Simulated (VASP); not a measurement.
# Bi in VASP: notebook

Runs on Bi. Level: PBEsol. Tasks: single point.

Program: VASP 6.6.1. These are calculated values, not measurements. Logs are shortened: lines on timing, memory, paths and dates and some standing lists are left out, and cuts for length are marked.

## 1. The cell of the first run

The cell holds a slab with vacuum, 2 atoms: a = 4.253 Å, b = 4.253 Å, c = 30.000 Å, α = 90.00°, β = 90.00°, γ = 120.00°.

## 2. Single point, PBEsol

INCAR reads:

```
SYSTEM = Bi
PREC = Accurate ; ENCUT = 520
EDIFF = 1E-6 ; ISMEAR = 0
SIGMA = 0.01 ; LREAL = .FALSE.
LASPH = .TRUE. ; NELM = 100
ALGO = Normal ; ISIF = 2
LWAVE = .FALSE. ; LCHARG = .FALSE.
LDIPOL = .TRUE. ; IDIPOL = 3
DIPOL = 0.5 0.5 0.500 ; GGA = PS
NBANDS = 22
```

KPOINTS reads:

```
Automatic mesh
0
G
  6 6 1
  0 0 0
```

POSCAR reads:

```
Bi
1.0
    4.2531973740      0.0000000000      0.0000000000
   -2.1265986870      3.6833769732      0.0000000000
    0.0000000000      0.0000000000     30.0000000000
Bi
2
Direct
    0.0000000000      1.0000000000      0.5287206161
    0.6666666667      0.3333333333      0.4712793839
```

Potentials or basis: VASP PAW PBE potentials, release 64 (Bi_d).

The run is started by

```
> cat potpaw_PBE.64/Bi_d/POTCAR > POTCAR
> mpirun -np 1 vasp_std > vasp.out
```

OUTCAR:

```text
SYSTEM = Bi
   PREC = Accurate
   ENCUT = 520
   EDIFF = 1E-6
   ISMEAR = 0
   LREAL = .FALSE.
   LASPH = .TRUE.
   NELM = 100
   ISIF = 2
   GGA = PS

 ion  position               nearest neighbor table
   1  0.000  0.000  0.529-   2 3.00   2 3.00   2 3.00
   2  0.667  0.333  0.471-   1 3.00   1 3.00   1 3.00

  LATTYP: Found a hexagonal cell.
 ALAT       =     4.2531973740
 C/A-ratio  =     7.0535170043

  Lattice vectors:

 A1 = (   4.2531973740,   0.0000000000,   0.0000000000)
 A2 = (  -2.1265986870,   3.6833769732,   0.0000000000)
 A3 = (   0.0000000000,   0.0000000000,  30.0000000000)

Analysis of symmetry for initial positions (statically):
=====================================================================
 Subroutine PRICEL returns:
 Original cell was already a primitive cell.

 Routine SETGRP: Setting up the symmetry group for a
 hexagonal supercell.

 Subroutine GETGRP returns: Found 12 space group operations
 (whereof  6 operations were pure point group operations)
 out of a pool of 24 trial point group operations.

The static configuration has the point symmetry C_3v.
 The point group associated with its full space group is D_3d.

Analysis of symmetry for dynamics (positions and initial velocities):
=====================================================================
 Subroutine PRICEL returns:
 Original cell was already a primitive cell.

 Routine SETGRP: Setting up the symmetry group for a
 hexagonal supercell.

 Subroutine GETGRP returns: Found 12 space group operations
 (whereof  6 operations were pure point group operations)
 out of a pool of 24 trial point group operations.

The dynamic configuration has the point symmetry C_3v.
 The point group associated with its full space group is D_3d.

 Subroutine INISYM returns: Found 12 space group operations
 (whereof  6 operations are pure point group operations),
 and found     1 'primitive' translations

----------------------------------------------------------------------------------------

                                     Primitive cell

  volume of cell :     469.9839
[... 66 lines left out ...]
   LNONCOLLINEAR =      F non collinear calculations
   LSORBIT =      F    spin-orbit coupling
   LASPH  =      T    aspherical Exc in radial PAW
   ENCUT  =  520.0 eV  38.22 Ry    6.18 a.u.   7.91  7.91 55.78*2*pi/ulx,y,z
   NELM   =    100;   NELMIN=  2; NELMDL= -5     # of ELM steps
   EDIFF  = 0.1E-05   stopping-criterion for ELM
   LREAL  =      F    real-space projection
   EDIFFG = 0.1E-04   stopping-criterion for IOM
   NSW    =      0    number of steps for IOM
   IBRION =     -1    ionic relax: 0-MD 1-quasi-New 2-CG
   NFREE  =      0    steps in history (QN), initial steepest desc. (CG)
   ISIF   =      2    stress and relaxation
   ISYM   =      2    0-nonsym 1-usesym 2-fastsym
   POTIM  = 0.5000    time-step for ionic-motion
   TEBEG  =    0.0;   TEEND  =   0.0 temperature during run
   PSTRESS=    0.0 pullay stress
   NELECT =      30.0000    total number of electrons
   NUPDOWN=      -1.0000    fix difference up-down
   EMIN   =  10.00;   EMAX   =-10.00  energy-range for DOS
   EFERMI =   0.00;   METHOD = LEGACY
   ISMEAR =     0;   SIGMA  =   0.01  broadening in eV -4-tet -1-fermi 0-gaus
   EFERMI_NEDOS =   21; number of points for ismear=-14 and -15
   IALGO  =     38    algorithm
   IMIX   =      4    mixing-type and parameters
     AMIX     =   0.40;   BMIX     =  1.00
     AMIX_MAG =   1.60;   BMIX_MAG =  1.00
  volume/ion in A,a.u.               =     234.99      1585.80
  Fermi-wavevector in a.u.,A,eV,Ry     =   0.654266  1.236383  5.824162  0.428064
  Thomas-Fermi vector in A             =   1.724769
   LORBIT       =      0    0 simple, 1 ext, 2 COOP (PROOUT), +10 PAW based schemes
   GGA     = PS    functional components
   LHFCALC =     F    Hartree Fock is set to
   AEXX    =    0.0000 exact exchange contribution
   IVDW    =     0    specifies the selected vdW correction
   LEPSILON=     F    determine dielectric tensor
   LRPA    =     F    only Hartree local field effects (RPA)
 non-spin polarized calculation
 Gauss-broadening in eV      SIGMA  =   0.01
  energy-cutoff  :      520.00
  volume of cell :      469.98
 maximum number of plane-waves:     12744
 NGX is ok and might be reduce to    32
   NGX = 15   NGY = 15   NGZ =111

 number of electron      30.0000002 magnetization

 dipolmoment           0.000000      0.000000     -0.000001 electrons x Angstroem

 Free energy of the ion-electron system (eV)
  ---------------------------------------------------
  ext. energy  EPLUGINS =         0.00000000
  ---------------------------------------------------
  free energy    TOTEN  =        -8.16461567 eV

  energy without entropy =       -8.16461567  energy(sigma->0) =       -8.16461567

 E-fermi :  -2.4577     XC(G=0):  -1.8879

 val. band max:       -2.5636083100   @ k =   0.0000   0.0000   0.0000
 cond. band min:      -1.9935220727   @ k =   0.0000   0.0000   0.0000
 fundamental gap:      0.5700862373
 Fermi energy:        -2.4577400360

 k-point     1 :       0.0000    0.0000    0.0000
  band No.  band energies     occupation
      1     -25.2414      2.00000
      2     -25.2414      2.00000
      3     -25.0941      2.00000
      4     -25.0941      2.00000
      5     -25.0780      2.00000
      6     -24.8948      2.00000
[... 164 lines left out ...]
     21       4.1154      0.00000
     22       4.6879      0.00000

------------------------ aborting loop because EDIFF is reached ----------------------------------------

 vacuum level on the upper side and lower side of the slab       (xc-potential included)        -0.006        -0.006

  FORCE on cell =-STRESS in cart. coord.  units (eV):
  Direction    XX          YY          ZZ          XY          YZ          ZX
  --------------------------------------------------------------------------------------
  -------------------------------------------------------------------------------------
  Total        0.0467457      0.0467457     -0.0368910      0.0000000     -0.0000000      0.0000000
  in kB        0.1593563      0.1593563     -0.1257617      0.0000000     -0.0000000      0.0000000
  external PRESSURE =       0.0643170 kB  Pullay stress =       0.0000000 kB

 VOLUME and BASIS-vectors are now :
 -----------------------------------------------------------------------------
  energy-cutoff  :      520.00
  volume of cell :      469.98
      direct lattice vectors                 reciprocal lattice vectors
     4.253197374  0.000000000  0.000000000     0.235117233  0.135744998  0.000000000
    -2.126598687  3.683376973  0.000000000     0.000000000  0.271489996  0.000000000
     0.000000000  0.000000000 30.000000000     0.000000000  0.000000000  0.033333333

 POSITION                                       TOTAL-FORCE (eV/Angst)
 -----------------------------------------------------------------------------------
      0.00000      0.00000     15.86162        -0.000000      0.000000     -0.000673
      2.12660      1.22779     14.13838         0.000000     -0.000000      0.000673
 -----------------------------------------------------------------------------------
    total drift:                               -0.000000     -0.000000     -0.000093

  FREE ENERGIE OF THE ION-ELECTRON SYSTEM (eV)
  ---------------------------------------------------
  free  energy   TOTEN  =        -8.1646156729 eV

  energy  without entropy=       -8.1646156729  energy(sigma->0) =       -8.16461567

 vacuum level on the upper side and lower side of the slab         1.533         1.533
```

OSZICAR:

```text
N       E                     dE             d eps       ncg     rms          rms(c)
DAV:   1     0.212117427377E+03    0.21212E+03   -0.13390E+04   436   0.989E+02
DAV:   2     0.921919019100E+01   -0.20290E+03   -0.19936E+03   344   0.272E+02
DAV:   3    -0.759933803709E+01   -0.16819E+02   -0.16715E+02   362   0.963E+01
[... 13 lines left out ...]
DAV:  17    -0.816459913258E+01   -0.25677E-05   -0.34758E-07   292   0.282E-03    0.610E-04
DAV:  18    -0.816460946573E+01   -0.10333E-04   -0.36208E-07   262   0.215E-03    0.299E-04
DAV:  19    -0.816461280700E+01   -0.33413E-05   -0.10539E-07   266   0.153E-03    0.182E-04
DAV:  20    -0.816461491710E+01   -0.21101E-05   -0.34912E-08   234   0.761E-04    0.149E-04
DAV:  21    -0.816461567288E+01   -0.75578E-06   -0.13908E-09   220   0.511E-04
   1 F= -.81646157E+01 E0= -.81646157E+01  d E =-.660711E-52
```

stdout:

```text
POSCAR found type information on POSCAR Bi
 POSCAR found :  1 types and       2 ions
 scaLAPACK will be used
 -----------------------------------------------------------------------------
|                                                                             |
|                                                                             |
|     You enforced a specific xc type in the INCAR file but a different       |
|     I HOPE YOU KNOW WHAT YOU ARE DOING!                                     |
|                                                                             |
 -----------------------------------------------------------------------------

 LDA part: xc-table for (Slater+PW92), standard interpolation
 POSCAR, INCAR and KPOINTS ok, starting setup
 FFT: planning ... GRIDC
 FFT: planning ... GRID_SOFT
 FFT: planning ... GRID
 WAVECAR not read
 entering main loop
```

Run time: 58 s. Hardware: 1 thread of Intel Xeon 6975P-C (Granite Rapids), shared host; peak memory 0.52 GiB.

What came out:

* Free energy: -8.1646 eV
* Band gap on the k mesh: 0.57 eV, direct

Levels at points of the mesh, in eV from the valence-band top:
| k point | band 11 | band 12 | band 13 | band 14 | band 15 | band 16 | band 17 | band 18 | band 19 | band 20 |
| --- | --- | --- | --- | --- | --- | --- | --- | --- | --- | --- |
| (0.00, 0.00, 0.00) | -12.71 | -8.54 | -0.97 | 0.00 | 0.00 | 0.57 | 2.60 | 2.60 | 3.77 | 3.83 |
| (0.50, 0.00, 0.00) | -11.07 | -9.70 | -3.34 | -1.88 | -1.54 | 1.31 | 2.07 | 3.23 | 4.75 | 5.91 |

Caveat: the PAW data sets were made with another functional, which shifts forces and pressure a little; spin-orbit coupling is left out, which moves the levels of the heavy elements.

## 3. Single point, PBEsol

This run uses another cell than the first one, of 211.35 Å³/atom, 0.899 times its volume.

INCAR reads:

```
PREC = Accurate ; ENCUT = 520
EDIFF = 1E-6 ; ISMEAR = -1
SIGMA = 0.02 ; LREAL = F
LASPH = T ; NELM = 80
ALGO = Normal ; ISIF = 2
LWAVE = F ; LCHARG = F
LDIPOL = T ; IDIPOL = 3
DIPOL = 0.5 0.5 0.474 ; GGA = PS
NBANDS = 22
```

KPOINTS reads:

```
regular mesh
0
Gamma
  8 8 1
```

POSCAR reads:

```
Bi
1.0
    4.2531973740      0.0000000000      0.0000000000
   -2.1265986870      3.6833769732      0.0000000000
    0.0000000000      0.0000000000     26.9819073170
Bi
2
Direct
    0.0000000000      1.0000000000      0.5061574899
    0.6666666667      0.3333333333      0.4422911019
```

Potentials or basis: VASP PAW PBE potentials, release 64 (Bi_d).

The run is started by

```
> cat potpaw_PBE.64/Bi_d/POTCAR > POTCAR
> mpirun -np 1 vasp_std > vasp.out
```

OUTCAR:

```text
PREC = Accurate
   ENCUT = 520
   EDIFF = 1E-6
   ISMEAR = -1
   LREAL = F
   LASPH = T
   NELM = 80
   ISIF = 2
   GGA = PS

 ion  position               nearest neighbor table
   1  0.000  0.000  0.506-   2 3.00   2 3.00   2 3.00
   2  0.667  0.333  0.442-   1 3.00   1 3.00   1 3.00

  LATTYP: Found a hexagonal cell.
 ALAT       =     4.2531973740
 C/A-ratio  =     6.3439114023

  Lattice vectors:

 A1 = (   4.2531973740,   0.0000000000,   0.0000000000)
[... 427 lines left out ...]
 vacuum level on the upper side and lower side of the slab       (xc-potential included)        -0.006        -0.006

  FORCE on cell =-STRESS in cart. coord.  units (eV):
  Direction    XX          YY          ZZ          XY          YZ          ZX
  --------------------------------------------------------------------------------------
  -------------------------------------------------------------------------------------
  Total       -0.0292562     -0.0292562     -0.0044349      0.0000000      0.0000000      0.0000000
  in kB       -0.1108905     -0.1108905     -0.0168096      0.0000000      0.0000000      0.0000000
  external PRESSURE =      -0.0795302 kB  Pullay stress =       0.0000000 kB

 VOLUME and BASIS-vectors are now :
 -----------------------------------------------------------------------------
  energy-cutoff  :      520.00
  volume of cell :      422.70
      direct lattice vectors                 reciprocal lattice vectors
     4.253197374  0.000000000  0.000000000     0.235117233  0.135744998  0.000000000
    -2.126598687  3.683376973  0.000000000     0.000000000  0.271489996  0.000000000
     0.000000000  0.000000000 26.981907317     0.000000000  0.000000000  0.037061872

 POSITION                                       TOTAL-FORCE (eV/Angst)
 -----------------------------------------------------------------------------------
      0.00000      0.00000     13.65709         0.000000     -0.000000      0.017897
      2.12660      1.22779     11.93386        -0.000000      0.000000     -0.017897
 -----------------------------------------------------------------------------------
    total drift:                               -0.000000      0.000000     -0.000166

  FREE ENERGIE OF THE ION-ELECTRON SYSTEM (eV)
  ---------------------------------------------------
  free  energy   TOTEN  =        -8.1861052615 eV

  energy  without entropy=       -8.1861052456  energy(sigma->0) =       -8.18610525

 vacuum level on the upper side and lower side of the slab         1.707         1.707
```

OSZICAR:

```text
N       E                     dE             d eps       ncg     rms          rms(c)
DAV:   1     0.213987298451E+03    0.21399E+03   -0.13545E+04   616   0.101E+03
DAV:   2     0.866581186037E+01   -0.20532E+03   -0.20142E+03   500   0.277E+02
DAV:   3    -0.765740330900E+01   -0.16323E+02   -0.16266E+02   530   0.981E+01
[... 13 lines left out ...]
DAV:  17    -0.818608483558E+01   -0.57071E-05   -0.17629E-07   430   0.285E-03    0.769E-04
DAV:  18    -0.818610029621E+01   -0.15461E-04   -0.70461E-07   402   0.224E-03    0.305E-04
DAV:  19    -0.818610299760E+01   -0.27014E-05   -0.76711E-08   390   0.133E-03    0.225E-04
DAV:  20    -0.818610473352E+01   -0.17359E-05   -0.39246E-08   368   0.672E-04    0.895E-05
DAV:  21    -0.818610526154E+01   -0.52802E-06   -0.84002E-09   358   0.358E-04
   1 F= -.81861053E+01 E0= -.81861053E+01  d E =-.159107E-07
```

Wall time 71 s (1 thread of Intel Xeon 6975P-C (Granite Rapids), shared host); peak memory 0.5 GiB.

Results:

| Property | Result |
| --- | --- |
| Free energy | -8.1861 eV |
| Largest force | 0.018 eV/Å |
| Band gap on the k mesh | 0.57 eV, direct |

Forces on the atoms (eV/Å):
```
Bi   0.000  0.000  0.018
Bi   0.000  0.000 -0.018
```

Levels at points of the mesh, in eV from the valence-band top:
```
           k point  band 12  band 13  band 14  band 15  band 16  band 17  band 18  band 19
(0.00, 0.00, 0.00)    -8.54    -0.97     0.00     0.00     0.57     2.60     2.60     3.79
(0.50, 0.00, 0.00)    -9.70    -3.34    -1.87    -1.54     1.31     2.08     3.23     4.76
```

Caveat: the PAW data sets were made with another functional, which shifts forces and pressure a little; spin-orbit coupling is left out, which moves the levels of the heavy elements.
